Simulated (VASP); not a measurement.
# Ca3GeN (P4/mmm) in VASP: single point with r2SCAN

Aim: the single point of Ca3GeN with r2SCAN.

Program: VASP 6.6.1. These are calculated values, not measurements. Logs are shortened: lines on timing, memory, paths and dates and some standing lists are left out, and cuts for length are marked.

### 1 The cell of the first run

Symmetry: P4/mmm, No. 123, tetragonal system. Conventional cell: a = 4.720 Å, b = 4.720 Å, c = 5.080 Å, α = 90.00°, β = 90.00°, γ = 90.00°. Ca (site symmetry mmm) has 2 N at 2.36 Å within 3.1 Å. Ca (site symmetry 4/mmm) has 2 N at 2.54 Å and 4 Ge at 3.34 Å and 8 Ca at 3.47 Å within 3.5 Å. Within 4.4 Å of Ge (site symmetry 4/mmm) lie 12 Ca at 3.34 to 3.47 Å and 8 N at 4.19 Å. Within 3.1 Å of N (site symmetry 4/mmm) lie 6 Ca at 2.36 to 2.54 Å.

### 2 Single point, r2SCAN (uniaxial strain along c: +6.0 %)

Contents of POSCAR:

```
Ca3GeN
1.0
    4.7202640190      0.0000000000      0.0000000000
    0.0000000000      4.7202640190      0.0000000000
    0.0000000000      0.0000000000      5.0796749849
Ca Ge N
3 1 1
Direct
    0.0000000000      0.5000000000      0.5000000000
    0.5000000000      0.0000000000      0.5000000000
    0.5000000000      0.5000000000      0.0000000000
    0.0000000000      0.0000000000      0.0000000000
    0.5000000000      0.5000000000      0.5000000000
```

Contents of INCAR.step1:

```
SYSTEM = Ca3GeN
  PREC = Accurate
  ENCUT = 520
  ISMEAR = 0
  SIGMA = 0.1
  LREAL = .False.
  LASPH = .True.
  NELM = 60
  NBANDS = 32
  GGA = PE
  ALGO = Normal
  EDIFF = 1E-4
  LWAVE = .True.
  LCHARG = .False.
```

Contents of INCAR.step2:

```
SYSTEM = Ca3GeN
  PREC = Accurate
  ENCUT = 520
  EDIFF = 1E-6
  ISMEAR = 0
  SIGMA = 0.1
  LREAL = .False.
  LASPH = .True.
  NELM = 60
  ALGO = Normal
  ISIF = 2
  LWAVE = .False.
  LCHARG = .False.
  METAGGA = R2SCAN
  LMIXTAU = .True.
  NBANDS = 32
  ISTART = 1
```

Contents of KPOINTS:

```
regular mesh
0
Gamma
  8 8 8
  0 0 0
```

Potentials or basis: VASP PAW PBE potentials, release 64 (Ca_sv, Ge_d, N).

The run is started by

```
$ cat potpaw_PBE.64/Ca_sv/POTCAR potpaw_PBE.64/Ge_d/POTCAR potpaw_PBE.64/N/POTCAR > POTCAR
$ cp INCAR.step1 INCAR
$ mpirun -np 1 vasp_std > vasp.out
$ cp INCAR.step2 INCAR
$ mpirun -np 1 vasp_std > vasp.out
```

OUTCAR:

```text
SYSTEM = Ca3GeN
   PREC = Accurate
   ENCUT = 520
   EDIFF = 1E-6
   ISMEAR = 0
   LREAL = .False.
   LASPH = .True.
   NELM = 60
   ISIF = 2
   METAGGA = R2SCAN
   ISTART = 1

 ion  position               nearest neighbor table
   1  0.000  0.500  0.500-   5 2.36   5 2.36
   2  0.500  0.000  0.500-   5 2.36   5 2.36
   3  0.500  0.500  0.000-
   4  0.000  0.000  0.000-
   5  0.500  0.500  0.500-   1 2.36   2 2.36   2 2.36   1 2.36

  LATTYP: Found a simple tetragonal cell.
 ALAT       =     4.7202640190
 C/A-ratio  =     1.0761421320

  Lattice vectors:

 A1 = (   4.7202640190,   0.0000000000,   0.0000000000)
 A2 = (   0.0000000000,   4.7202640190,   0.0000000000)
 A3 = (   0.0000000000,   0.0000000000,   5.0796749849)

Analysis of symmetry for initial positions (statically):
=====================================================================
 Subroutine PRICEL returns:
 Original cell was already a primitive cell.

 Routine SETGRP: Setting up the symmetry group for a
 simple tetragonal supercell.

 Subroutine GETGRP returns: Found 16 space group operations
 (whereof 16 operations were pure point group operations)
 out of a pool of 16 trial point group operations.

The static configuration has the point symmetry D_4h.

Analysis of symmetry for dynamics (positions and initial velocities):
=====================================================================
 Subroutine PRICEL returns:
 Original cell was already a primitive cell.

 Routine SETGRP: Setting up the symmetry group for a
 simple tetragonal supercell.

 Subroutine GETGRP returns: Found 16 space group operations
 (whereof 16 operations were pure point group operations)
 out of a pool of 16 trial point group operations.

The dynamic configuration has the point symmetry D_4h.

 Subroutine INISYM returns: Found 16 space group operations
 (whereof 16 operations are pure point group operations),
 and found     1 'primitive' translations

----------------------------------------------------------------------------------------

                                     Primitive cell

  volume of cell :     113.1797
[... 90 lines left out ...]
   LNONCOLLINEAR =      F non collinear calculations
   LSORBIT =      F    spin-orbit coupling
   LASPH  =      T    aspherical Exc in radial PAW
   ENCUT  =  520.0 eV  38.22 Ry    6.18 a.u.   8.78  8.78  9.44*2*pi/ulx,y,z
   NELM   =     60;   NELMIN=  2; NELMDL=  0     # of ELM steps
   EDIFF  = 0.1E-05   stopping-criterion for ELM
   LREAL  =      F    real-space projection
   EDIFFG = 0.1E-04   stopping-criterion for IOM
   NSW    =      0    number of steps for IOM
   IBRION =     -1    ionic relax: 0-MD 1-quasi-New 2-CG
   NFREE  =      0    steps in history (QN), initial steepest desc. (CG)
   ISIF   =      2    stress and relaxation
   ISYM   =      2    0-nonsym 1-usesym 2-fastsym
   POTIM  = 0.5000    time-step for ionic-motion
   TEBEG  =    0.0;   TEEND  =   0.0 temperature during run
   PSTRESS=    0.0 pullay stress
   NELECT =      49.0000    total number of electrons
   NUPDOWN=      -1.0000    fix difference up-down
   EMIN   =  10.00;   EMAX   =-10.00  energy-range for DOS
   EFERMI =   0.00;   METHOD = LEGACY
   ISMEAR =     0;   SIGMA  =   0.10  broadening in eV -4-tet -1-fermi 0-gaus
   EFERMI_NEDOS =   21; number of points for ismear=-14 and -15
   IALGO  =     38    algorithm
   IMIX   =      4    mixing-type and parameters
     AMIX     =   0.40;   BMIX     =  1.00
     AMIX_MAG =   1.60;   BMIX_MAG =  1.00
  volume/ion in A,a.u.               =      22.64       152.75
  Fermi-wavevector in a.u.,A,eV,Ry     =   1.238466  2.340361 20.868583  1.533798
  Thomas-Fermi vector in A             =   2.372990
   LORBIT       =      0    0 simple, 1 ext, 2 COOP (PROOUT), +10 PAW based schemes
   METAGGA = R2SCAN    functional components
   LHFCALC =     F    Hartree Fock is set to
   AEXX    =    0.0000 exact exchange contribution
   IVDW    =     0    specifies the selected vdW correction
   LEPSILON=     F    determine dielectric tensor
   LRPA    =     F    only Hartree local field effects (RPA)
 non-spin polarized calculation
 Gauss-broadening in eV      SIGMA  =   0.10
  energy-cutoff  :      520.00
  volume of cell :      113.18
 maximum number of plane-waves:      3088
 NGX is ok and might be reduce to    36
   NGX = 17   NGY = 17   NGZ = 19

 number of electron      49.0000002 magnetization

 Free energy of the ion-electron system (eV)
  ---------------------------------------------------
  ext. energy  EPLUGINS =         0.00000000
  ---------------------------------------------------
  free energy    TOTEN  =       -48.33448762 eV

  energy without entropy =      -48.31706633  energy(sigma->0) =      -48.32577698

 E-fermi :   2.9172     XC(G=0): -10.0092

 val. band max:        2.9134330171   @ k =   0.3750   0.0000   0.5000
 cond. band min:       2.9232636649   @ k =   0.2500   0.1250   0.2500
 fundamental gap:      0.0098306478
 Fermi energy:         2.9172128398

 k-point     1 :       0.0000    0.0000    0.0000
  band No.  band energies     occupation
      1     -38.8990      2.00000
      2     -38.5151      2.00000
      3     -38.4448      2.00000
      4     -20.8671      2.00000
      5     -20.8622      2.00000
      6     -20.8325      2.00000
[... 829 lines left out ...]
     31       7.7921      0.00000
     32       8.0146      0.00000

 [... further k-points ...]

------------------------ aborting loop because EDIFF is reached ----------------------------------------

  FORCE on cell =-STRESS in cart. coord.  units (eV):
  Direction    XX          YY          ZZ          XY          YZ          ZX
  --------------------------------------------------------------------------------------
  -------------------------------------------------------------------------------------
  Total        0.6181027      0.6181027     -3.0550668      0.0000000     -0.0000000      0.0000000
  in kB        8.7498926      8.7498926    -43.2476774      0.0000000     -0.0000000      0.0000000
  external PRESSURE =      -8.5826307 kB  Pullay stress =       0.0000000 kB

 VOLUME and BASIS-vectors are now :
 -----------------------------------------------------------------------------
  energy-cutoff  :      520.00
  volume of cell :      113.18
      direct lattice vectors                 reciprocal lattice vectors
     4.720264019  0.000000000  0.000000000     0.211852557  0.000000000  0.000000000
     0.000000000  4.720264019  0.000000000     0.000000000  0.211852557  0.000000000
     0.000000000  0.000000000  5.079674985     0.000000000  0.000000000  0.196862989

 POSITION                                       TOTAL-FORCE (eV/Angst)
 -----------------------------------------------------------------------------------
      0.00000      2.36013      2.53984         0.000000      0.000000      0.000000
      2.36013      0.00000      2.53984         0.000000      0.000000      0.000000
      2.36013      2.36013      0.00000         0.000000      0.000000      0.000000
      0.00000      0.00000      0.00000         0.000000      0.000000      0.000000
      2.36013      2.36013      2.53984         0.000000      0.000000      0.000000
 -----------------------------------------------------------------------------------
    total drift:                                0.000000      0.000000      0.000000

  FREE ENERGIE OF THE ION-ELECTRON SYSTEM (eV)
  ---------------------------------------------------
  free  energy   TOTEN  =       -48.3344876224 eV

  energy  without entropy=      -48.3170663330  energy(sigma->0) =      -48.32577698
```

OSZICAR.step1:

```text
N       E                     dE             d eps       ncg     rms          rms(c)
DAV:   1     0.534472099487E+03    0.53447E+03   -0.23820E+04  5592   0.231E+03
DAV:   2     0.474628537773E+02   -0.48701E+03   -0.47047E+03  4856   0.709E+02
DAV:   3    -0.219716390473E+02   -0.69434E+02   -0.68198E+02  7272   0.168E+02
DAV:   4    -0.267195199935E+02   -0.47479E+01   -0.47214E+01  6608   0.484E+01
DAV:   5    -0.270098886109E+02   -0.29037E+00   -0.29012E+00  8488   0.962E+00    0.119E+01
DAV:   6    -0.225845987561E+02    0.44253E+01   -0.29592E+01  5928   0.172E+01    0.618E+00
DAV:   7    -0.223517515221E+02    0.23285E+00   -0.30893E+00  5928   0.651E+00    0.292E+00
DAV:   8    -0.222520047360E+02    0.99747E-01   -0.74237E-01  6136   0.466E+00    0.688E-01
DAV:   9    -0.222468809691E+02    0.51238E-02   -0.75616E-02  6480   0.146E+00    0.478E-01
DAV:  10    -0.222452750935E+02    0.16059E-02   -0.47366E-02  7016   0.104E+00    0.178E-01
DAV:  11    -0.222438416774E+02    0.14334E-02   -0.97181E-03  5848   0.638E-01    0.854E-02
DAV:  12    -0.222440254168E+02   -0.18374E-03   -0.99317E-04  5280   0.187E-01    0.264E-02
DAV:  13    -0.222440039987E+02    0.21418E-04   -0.22364E-04  4640   0.111E-01
   1 F= -.22244004E+02 E0= -.22234698E+02  d E =-.186118E-01
```

Run time: 8.6 min. Hardware: 1 thread of Intel Xeon 8259CL, shared host; peak memory 0.42 GiB.

Results:

```
Free energy            : -48.3345 eV
Pressure               : -0.9 GPa
Band gap on the k mesh : zero (an odd number of electrons rules out a gap without spin polarisation)
```

Caveat: the cell differs from its parent crystal (uniaxial strain along c: +6.0 %); the stress differs along the axes, from -4 to 1 GPa; the PAW data sets were made with another functional, which shifts forces and pressure a little.
